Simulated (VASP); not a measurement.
# Zr2Ir (I4/mcm) in VASP: relaxation of shape and atoms at fixed volume with PBEsol

Aim: the relaxation of shape and atoms at fixed volume of Zr2Ir with PBEsol.

Program: VASP 6.6.1. These are calculated values, not measurements. Logs are shortened: lines on timing, memory, paths and dates and some standing lists are left out, and cuts for length are marked.

### 1 The cell of the first run

It takes space group I4/mcm (No. 140, tetragonal). The conventional cell has a = 6.576 Å, b = 6.576 Å, c = 5.780 Å, α = 90.00°, β = 90.00°, γ = 90.00°. Within 3.7 Å of Zr (site symmetry m2m) lie 4 Ir at 2.83 Å and 11 Zr at 3.20 to 3.67 Å. Ir (site symmetry 422) has 8 Zr at 2.83 Å and 2 Ir at 2.89 Å within 3.7 Å.

### 2 Relaxation of shape and atoms at fixed volume, PBEsol (20.83 Å³/atom)

The input, INCAR:

```
SYSTEM = Zr2Ir
PREC = Accurate
ENCUT = 600
EDIFF = 1E-6
ISMEAR = 0
SIGMA = 0.1
LREAL = .FALSE.
LASPH = .TRUE.
NELM = 60
ALGO = Fast
ISIF = 4
LWAVE = .FALSE.
LCHARG = .FALSE.
GGA = PS
IBRION = 2
NSW = 50
EDIFFG = -0.01
```

The input, KPOINTS:

```
regular mesh
0
G
  8 8 8
  0 0 0
```

The input, POSCAR:

```
Zr2Ir
1.0
   -3.2882321630      3.2882321630      2.8901792038
    3.2882321630     -3.2882321630      2.8901792038
    3.2882321630      3.2882321630     -2.8901792038
Zr Ir
4 2
Direct
    0.6719781960      0.1719781960      0.8439563920
    0.3280218040      0.8280218040      0.1560436080
    0.8280218040      0.6719781960      0.5000000000
    0.1719781960      0.3280218040      0.5000000000
    0.7500000000      0.7500000000      0.0000000000
    0.2500000000      0.2500000000      0.0000000000
```

Potentials or basis: VASP PAW PBE potentials, release 64 (Zr_sv, Ir).

Command:

```console
cat potpaw_PBE.64/Zr_sv/POTCAR potpaw_PBE.64/Ir/POTCAR > POTCAR
mpirun -np 1 vasp_std > vasp.out
```

OUTCAR:

```text
SYSTEM = Zr2Ir
   PREC = Accurate
   ENCUT = 600
   EDIFF = 1E-6
   ISMEAR = 0
   LREAL = .FALSE.
   LASPH = .TRUE.
   NELM = 60
   ISIF = 4
   GGA = PS
   IBRION = 2
   NSW = 50
   EDIFFG = -0.01

 ion  position               nearest neighbor table
   1  0.672  0.172  0.844-   5 2.83   6 2.83   6 2.83   5 2.83   2 3.20   2 3.23   2 3.23   3 3.44
                             4 3.44   3 3.44   4 3.44   3 3.67   4 3.67   4 3.67   3 3.67
   2  0.328  0.828  0.156-   5 2.83   6 2.83   6 2.83   5 2.83   1 3.20   1 3.23   1 3.23   3 3.44
                             4 3.44   4 3.44   3 3.44   3 3.67   4 3.67   3 3.67   4 3.67
   3  0.828  0.672  0.500-   6 2.83   5 2.83   5 2.83   6 2.83   4 3.20   4 3.23   4 3.23   2 3.44
                             1 3.44   1 3.44   2 3.44   1 3.67   2 3.67   1 3.67   2 3.67
   4  0.172  0.328  0.500-   5 2.83   6 2.83   6 2.83   5 2.83   3 3.20   3 3.23   3 3.23   2 3.44
                             1 3.44   2 3.44   1 3.44   1 3.67   2 3.67   2 3.67   1 3.67
   5  0.750  0.750  0.000-   1 2.83   2 2.83   4 2.83   3 2.83   3 2.83   4 2.83   1 2.83   2 2.83
                             6 2.89   6 2.89
   6  0.250  0.250  0.000-   1 2.83   2 2.83   3 2.83   4 2.83   4 2.83   3 2.83   2 2.83   1 2.83
                             5 2.89   5 2.89

  LATTYP: Found a body centered tetragonal cell.
 ALAT       =     6.5764643260
 C/A-ratio  =     0.8789462120

  Lattice vectors:

 A1 = (  -3.2882321630,   3.2882321630,   2.8901792038)
 A2 = (   3.2882321630,  -3.2882321630,   2.8901792038)
 A3 = (   3.2882321630,   3.2882321630,  -2.8901792038)

Analysis of symmetry for initial positions (statically):
=====================================================================
 Subroutine PRICEL returns:
 Original cell was already a primitive cell.

 Routine SETGRP: Setting up the symmetry group for a
 body centered tetragonal supercell.

 Subroutine GETGRP returns: Found 16 space group operations
 (whereof  8 operations were pure point group operations)
 out of a pool of 16 trial point group operations.

The static configuration has the point symmetry C_4h.
 The point group associated with its full space group is D_4h.

Analysis of symmetry for dynamics (positions and initial velocities):
=====================================================================
 Subroutine PRICEL returns:
 Original cell was already a primitive cell.

 Routine SETGRP: Setting up the symmetry group for a
 body centered tetragonal supercell.

 Subroutine GETGRP returns: Found 16 space group operations
 (whereof  8 operations were pure point group operations)
 out of a pool of 16 trial point group operations.

The dynamic configuration has the point symmetry C_4h.
 The point group associated with its full space group is D_4h.

 Subroutine INISYM returns: Found 16 space group operations
 (whereof  8 operations are pure point group operations),
 and found     1 'primitive' translations

----------------------------------------------------------------------------------------

                                     Primitive cell

  volume of cell :     124.9999

  direct lattice vectors                    reciprocal lattice vectors
    -3.288232163  3.288232163  2.890179204     0.000000000  0.152057390  0.172999653
     3.288232163 -3.288232163  2.890179204     0.152057390  0.000000000  0.172999653
     3.288232163  3.288232163 -2.890179204     0.152057390  0.152057390  0.000000000

  length of vectors
     5.475223954  5.475223954  5.475223954     0.230326572  0.230326572  0.215041623

  position of ions in fractional coordinates (direct lattice)
     0.671978196  0.171978196  0.843956392
     0.328021804  0.828021804  0.156043608
     0.828021804  0.671978196  0.500000000
     0.171978196  0.328021804  0.500000000
     0.750000000  0.750000000  0.000000000
     0.250000000  0.250000000  0.000000000

  ion indices of the primitive-cell ions
   primitive index   ion index
                 1           1
                 2           2
                 3           3
                 4           4
                 5           5
                 6           6

----------------------------------------------------------------------------------------

 KPOINTS: regular mesh

Automatic generation of k-mesh.
 Grid dimensions read from file:
 generate k-points for:    8    8    8

 Generating k-lattice:

  Cartesian coordinates                     Fractional coordinates (reciprocal lattice)
     0.000000000  0.019007174  0.021624957     0.125000000  0.000000000  0.000000000
     0.019007174  0.000000000  0.021624957     0.000000000  0.125000000  0.000000000
     0.019007174  0.019007174  0.000000000     0.000000000  0.000000000  0.125000000

  Length of vectors
     0.028790822  0.028790822  0.026880203

  Shift w.r.t. Gamma in fractional coordinates (k-lattice)
     0.000000000  0.000000000  0.000000000

 Subroutine IBZKPT returns following result:
 ===========================================

 Found     59 irreducible k-points:

 Following reciprocal coordinates:
            Coordinates               Weight
  0.000000  0.000000  0.000000      1.000000
  0.125000  0.000000  0.000000      8.000000
  0.250000  0.000000  0.000000      8.000000
  0.375000 -0.000000  0.000000      8.000000
  0.500000  0.000000  0.000000      4.000000
  0.125000  0.125000  0.000000      8.000000
[... 16 lines left out ...]
  0.250000  0.125000  0.125000     16.000000
  0.375000  0.125000  0.125000      8.000000
 [... further k-points ...]
   k-points           NKPTS =     59   k-points in BZ     NKDIM =     59   number of bands    NBANDS=     39
   number of dos      NEDOS =    301   number of ions     NIONS =      6
   total plane-waves  NPLWV = 110592
   dimension x,y,z NGX =    48 NGY =   48 NGZ =   48
   dimension x,y,z NGXF=    96 NGYF=   96 NGZF=   96
   ions per type =               4   2
   NGX,Y,Z   is equivalent  to a cutoff of  14.57, 14.57, 14.57 a.u.
   NGXF,Y,Z  is equivalent  to a cutoff of  29.15, 29.15, 29.15 a.u.
 SYSTEM =  Zr2Ir
   PREC   = accura    normal or accurate (medium, high low for compatibility)
   ISTART =      0    job   : 0-new  1-cont  2-samecut
   ICHARG =      2    charge: 1-file 2-atom 10-const
   ISPIN  =      1    spin polarized calculation?
   LNONCOLLINEAR =      F non collinear calculations
   LSORBIT =      F    spin-orbit coupling
   LASPH  =      T    aspherical Exc in radial PAW
   ENCUT  =  600.0 eV  44.10 Ry    6.64 a.u.  10.94 10.94 10.94*2*pi/ulx,y,z
   NELM   =     60;   NELMIN=  2; NELMDL= -5     # of ELM steps
   EDIFF  = 0.1E-05   stopping-criterion for ELM
   LREAL  =      F    real-space projection
   EDIFFG = -.1E-01   stopping-criterion for IOM
   NSW    =     50    number of steps for IOM
   IBRION =      2    ionic relax: 0-MD 1-quasi-New 2-CG
   NFREE  =      1    steps in history (QN), initial steepest desc. (CG)
   ISIF   =      4    stress and relaxation
   ISYM   =      2    0-nonsym 1-usesym 2-fastsym
   POTIM  = 0.5000    time-step for ionic-motion
   TEBEG  =    0.0;   TEEND  =   0.0 temperature during run
   PSTRESS=    0.0 pullay stress
   NELECT =      66.0000    total number of electrons
   NUPDOWN=      -1.0000    fix difference up-down
   EMIN   =  10.00;   EMAX   =-10.00  energy-range for DOS
   EFERMI =   0.00;   METHOD = LEGACY
   ISMEAR =     0;   SIGMA  =   0.10  broadening in eV -4-tet -1-fermi 0-gaus
   EFERMI_NEDOS =   21; number of points for ismear=-14 and -15
   IALGO  =     68    algorithm
   IMIX   =      4    mixing-type and parameters
     AMIX     =   0.40;   BMIX     =  1.00
     AMIX_MAG =   1.60;   BMIX_MAG =  1.00
  volume/ion in A,a.u.               =      20.83       140.59
  Fermi-wavevector in a.u.,A,eV,Ry     =   1.323182  2.500451 23.821223  1.750811
  Thomas-Fermi vector in A             =   2.452809
   LORBIT       =      0    0 simple, 1 ext, 2 COOP (PROOUT), +10 PAW based schemes
   GGA     = PS    functional components
   LHFCALC =     F    Hartree Fock is set to
   AEXX    =    0.0000 exact exchange contribution
   IVDW    =     0    specifies the selected vdW correction
   LEPSILON=     F    determine dielectric tensor
   LRPA    =     F    only Hartree local field effects (RPA)
 conjugate gradient relaxation of ions
 non-spin polarized calculation
 RMM-DIIS sequential band-by-band and
 Gauss-broadening in eV      SIGMA  =   0.10
  energy-cutoff  :      600.00
  volume of cell :      125.00
 maximum number of plane-waves:      4200
 NGX is ok and might be reduce to    48
   NGX = 21   NGY = 21   NGZ = 21

--------------------------------------- Ionic step        1  -------------------------------------------

 number of electron      66.0000001 magnetization

 Free energy of the ion-electron system (eV)
  ---------------------------------------------------
  ext. energy  EPLUGINS =         0.00000000
  ---------------------------------------------------
  free energy    TOTEN  =       -59.87285214 eV

  energy without entropy =      -59.83431011  energy(sigma->0) =      -59.85358113

------------------------ aborting loop because EDIFF is reached ----------------------------------------

  FORCE on cell =-STRESS in cart. coord.  units (eV):
  Direction    XX          YY          ZZ          XY          YZ          ZX
  --------------------------------------------------------------------------------------
  -------------------------------------------------------------------------------------
  Total       -6.1799214     -6.1799214     -5.9449238      0.0000000      0.0000000      0.0000000
  in kB      -79.2106955    -79.2106955    -76.1986304      0.0000000      0.0000000      0.0000000
  external PRESSURE =     -78.2066738 kB  Pullay stress =       0.0000000 kB
[... 65 lines left out ...]
  energy  without entropy=      -59.8395193637  energy(sigma->0) =      -59.85817519

--------------------------------------- Ionic step        3  -------------------------------------------

 number of electron      66.0000001 magnetization

 Free energy of the ion-electron system (eV)
  ---------------------------------------------------
  ext. energy  EPLUGINS =         0.00000000
  ---------------------------------------------------
  free energy    TOTEN  =       -59.88182437 eV

  energy without entropy =      -59.84906058  energy(sigma->0) =      -59.86544247

 E-fermi :   8.6558     XC(G=0): -11.7138

 val. band max:        8.6298291492   @ k =  -0.3750   0.5000   0.3750
 cond. band min:       8.6586507353   @ k =   0.1250   0.0000   0.0000
 fundamental gap:      0.0288215861
 Fermi energy:         8.6557875724

 k-point     1 :       0.0000    0.0000    0.0000
  band No.  band energies     occupation
      1     -40.1485      2.00000
      2     -40.0914      2.00000
      3     -40.0555      2.00000
      4     -40.0555      2.00000
      5     -18.4070      2.00000
      6     -18.3250      2.00000
[... 997 lines left out ...]
     38       9.8793      0.00000
     39      10.5207      0.00000

 [... further k-points ...]
[... 5 lines left out ...]
  --------------------------------------------------------------------------------------
  -------------------------------------------------------------------------------------
  Total       -5.4784316     -5.4784316     -5.5639283      0.0000000     -0.0000000      0.0000000
  in kB      -70.2194008    -70.2194008    -71.3152476      0.0000000     -0.0000000      0.0000000
  external PRESSURE =     -70.5846831 kB  Pullay stress =       0.0000000 kB
[... 21 lines left out ...]
  FREE ENERGIE OF THE ION-ELECTRON SYSTEM (eV)
  ---------------------------------------------------
  free  energy   TOTEN  =       -59.8818243662 eV

  energy  without entropy=      -59.8490605835  energy(sigma->0) =      -59.86544247

 reached required accuracy - stopping structural energy minimisation
```

Run time: 72 min. Hardware: 1 thread of Intel Xeon 8259CL, shared host; peak memory 0.55 GiB.

Results:

```yaml
Free_energy: -59.8818 eV
Energy_gained_by_relaxing: 1.5 meV/atom
Ionic_steps: 3
Pressure_after_relaxing: -7.1 GPa
Largest_force_after_relaxing: 0.004 eV/Å
Band_gap_on_the_k_mesh: zero (bands 33 and 34 overlap by 0.82 eV)
```

Forces on the atoms (eV/Å):
```
Zr   0.003  0.003  0.000
Zr  -0.003 -0.003  0.000
Zr   0.003 -0.003  0.000
Zr  -0.003  0.003  0.000
Ir   0.000  0.000  0.000
Ir   0.000  0.000  0.000
```

The path:
```csv
step,energy change (eV),largest force (eV/Å),pressure (GPa),volume (Å³)
1,0.0000,0.1499,-7.82,125.00
2,-0.0040,0.1144,-7.62,125.00
3,-0.0090,0.0044,-7.06,125.00
```

Final structure:
```
Zr Ir
1.0
    -3.27997    3.27997    2.90476
     3.27997   -3.27997    2.90476
     3.27997    3.27997   -2.90476
Zr Ir
4 2
Direct
  0.67509 0.17509 0.85018
  0.32491 0.82491 0.14982
  0.82491 0.67509 0.50000
  0.17509 0.32491 0.50000
  0.75000 0.75000 0.00000
  0.25000 0.25000 0.00000
```

Levels at points of the mesh, in eV from the Fermi level:
| k point | band 31 | band 32 | band 33 | band 34 | band 35 | band 36 |
| --- | --- | --- | --- | --- | --- | --- |
| (0.00, 0.00, 0.00) | -0.19 | 0.42 | 0.42 | 0.49 | 0.50 | 0.50 |
| (0.50, 0.00, 0.00) | -0.45 | -0.45 | -0.04 | -0.04 | 0.52 | 0.52 |
| (0.50, 0.50, 0.00) | -0.59 | -0.57 | 0.17 | 0.26 | 0.31 | 0.46 |
| (0.50, 0.50, 0.50) | -0.51 | -0.37 | -0.37 | -0.18 | 0.05 | 1.16 |

Caveat: the PAW data sets were made with another functional, which shifts forces and pressure a little; spin-orbit coupling is left out, which moves the levels of the heavy elements.

The gap in the log of VASP goes by the Fermi energy; the results here count the filled bands.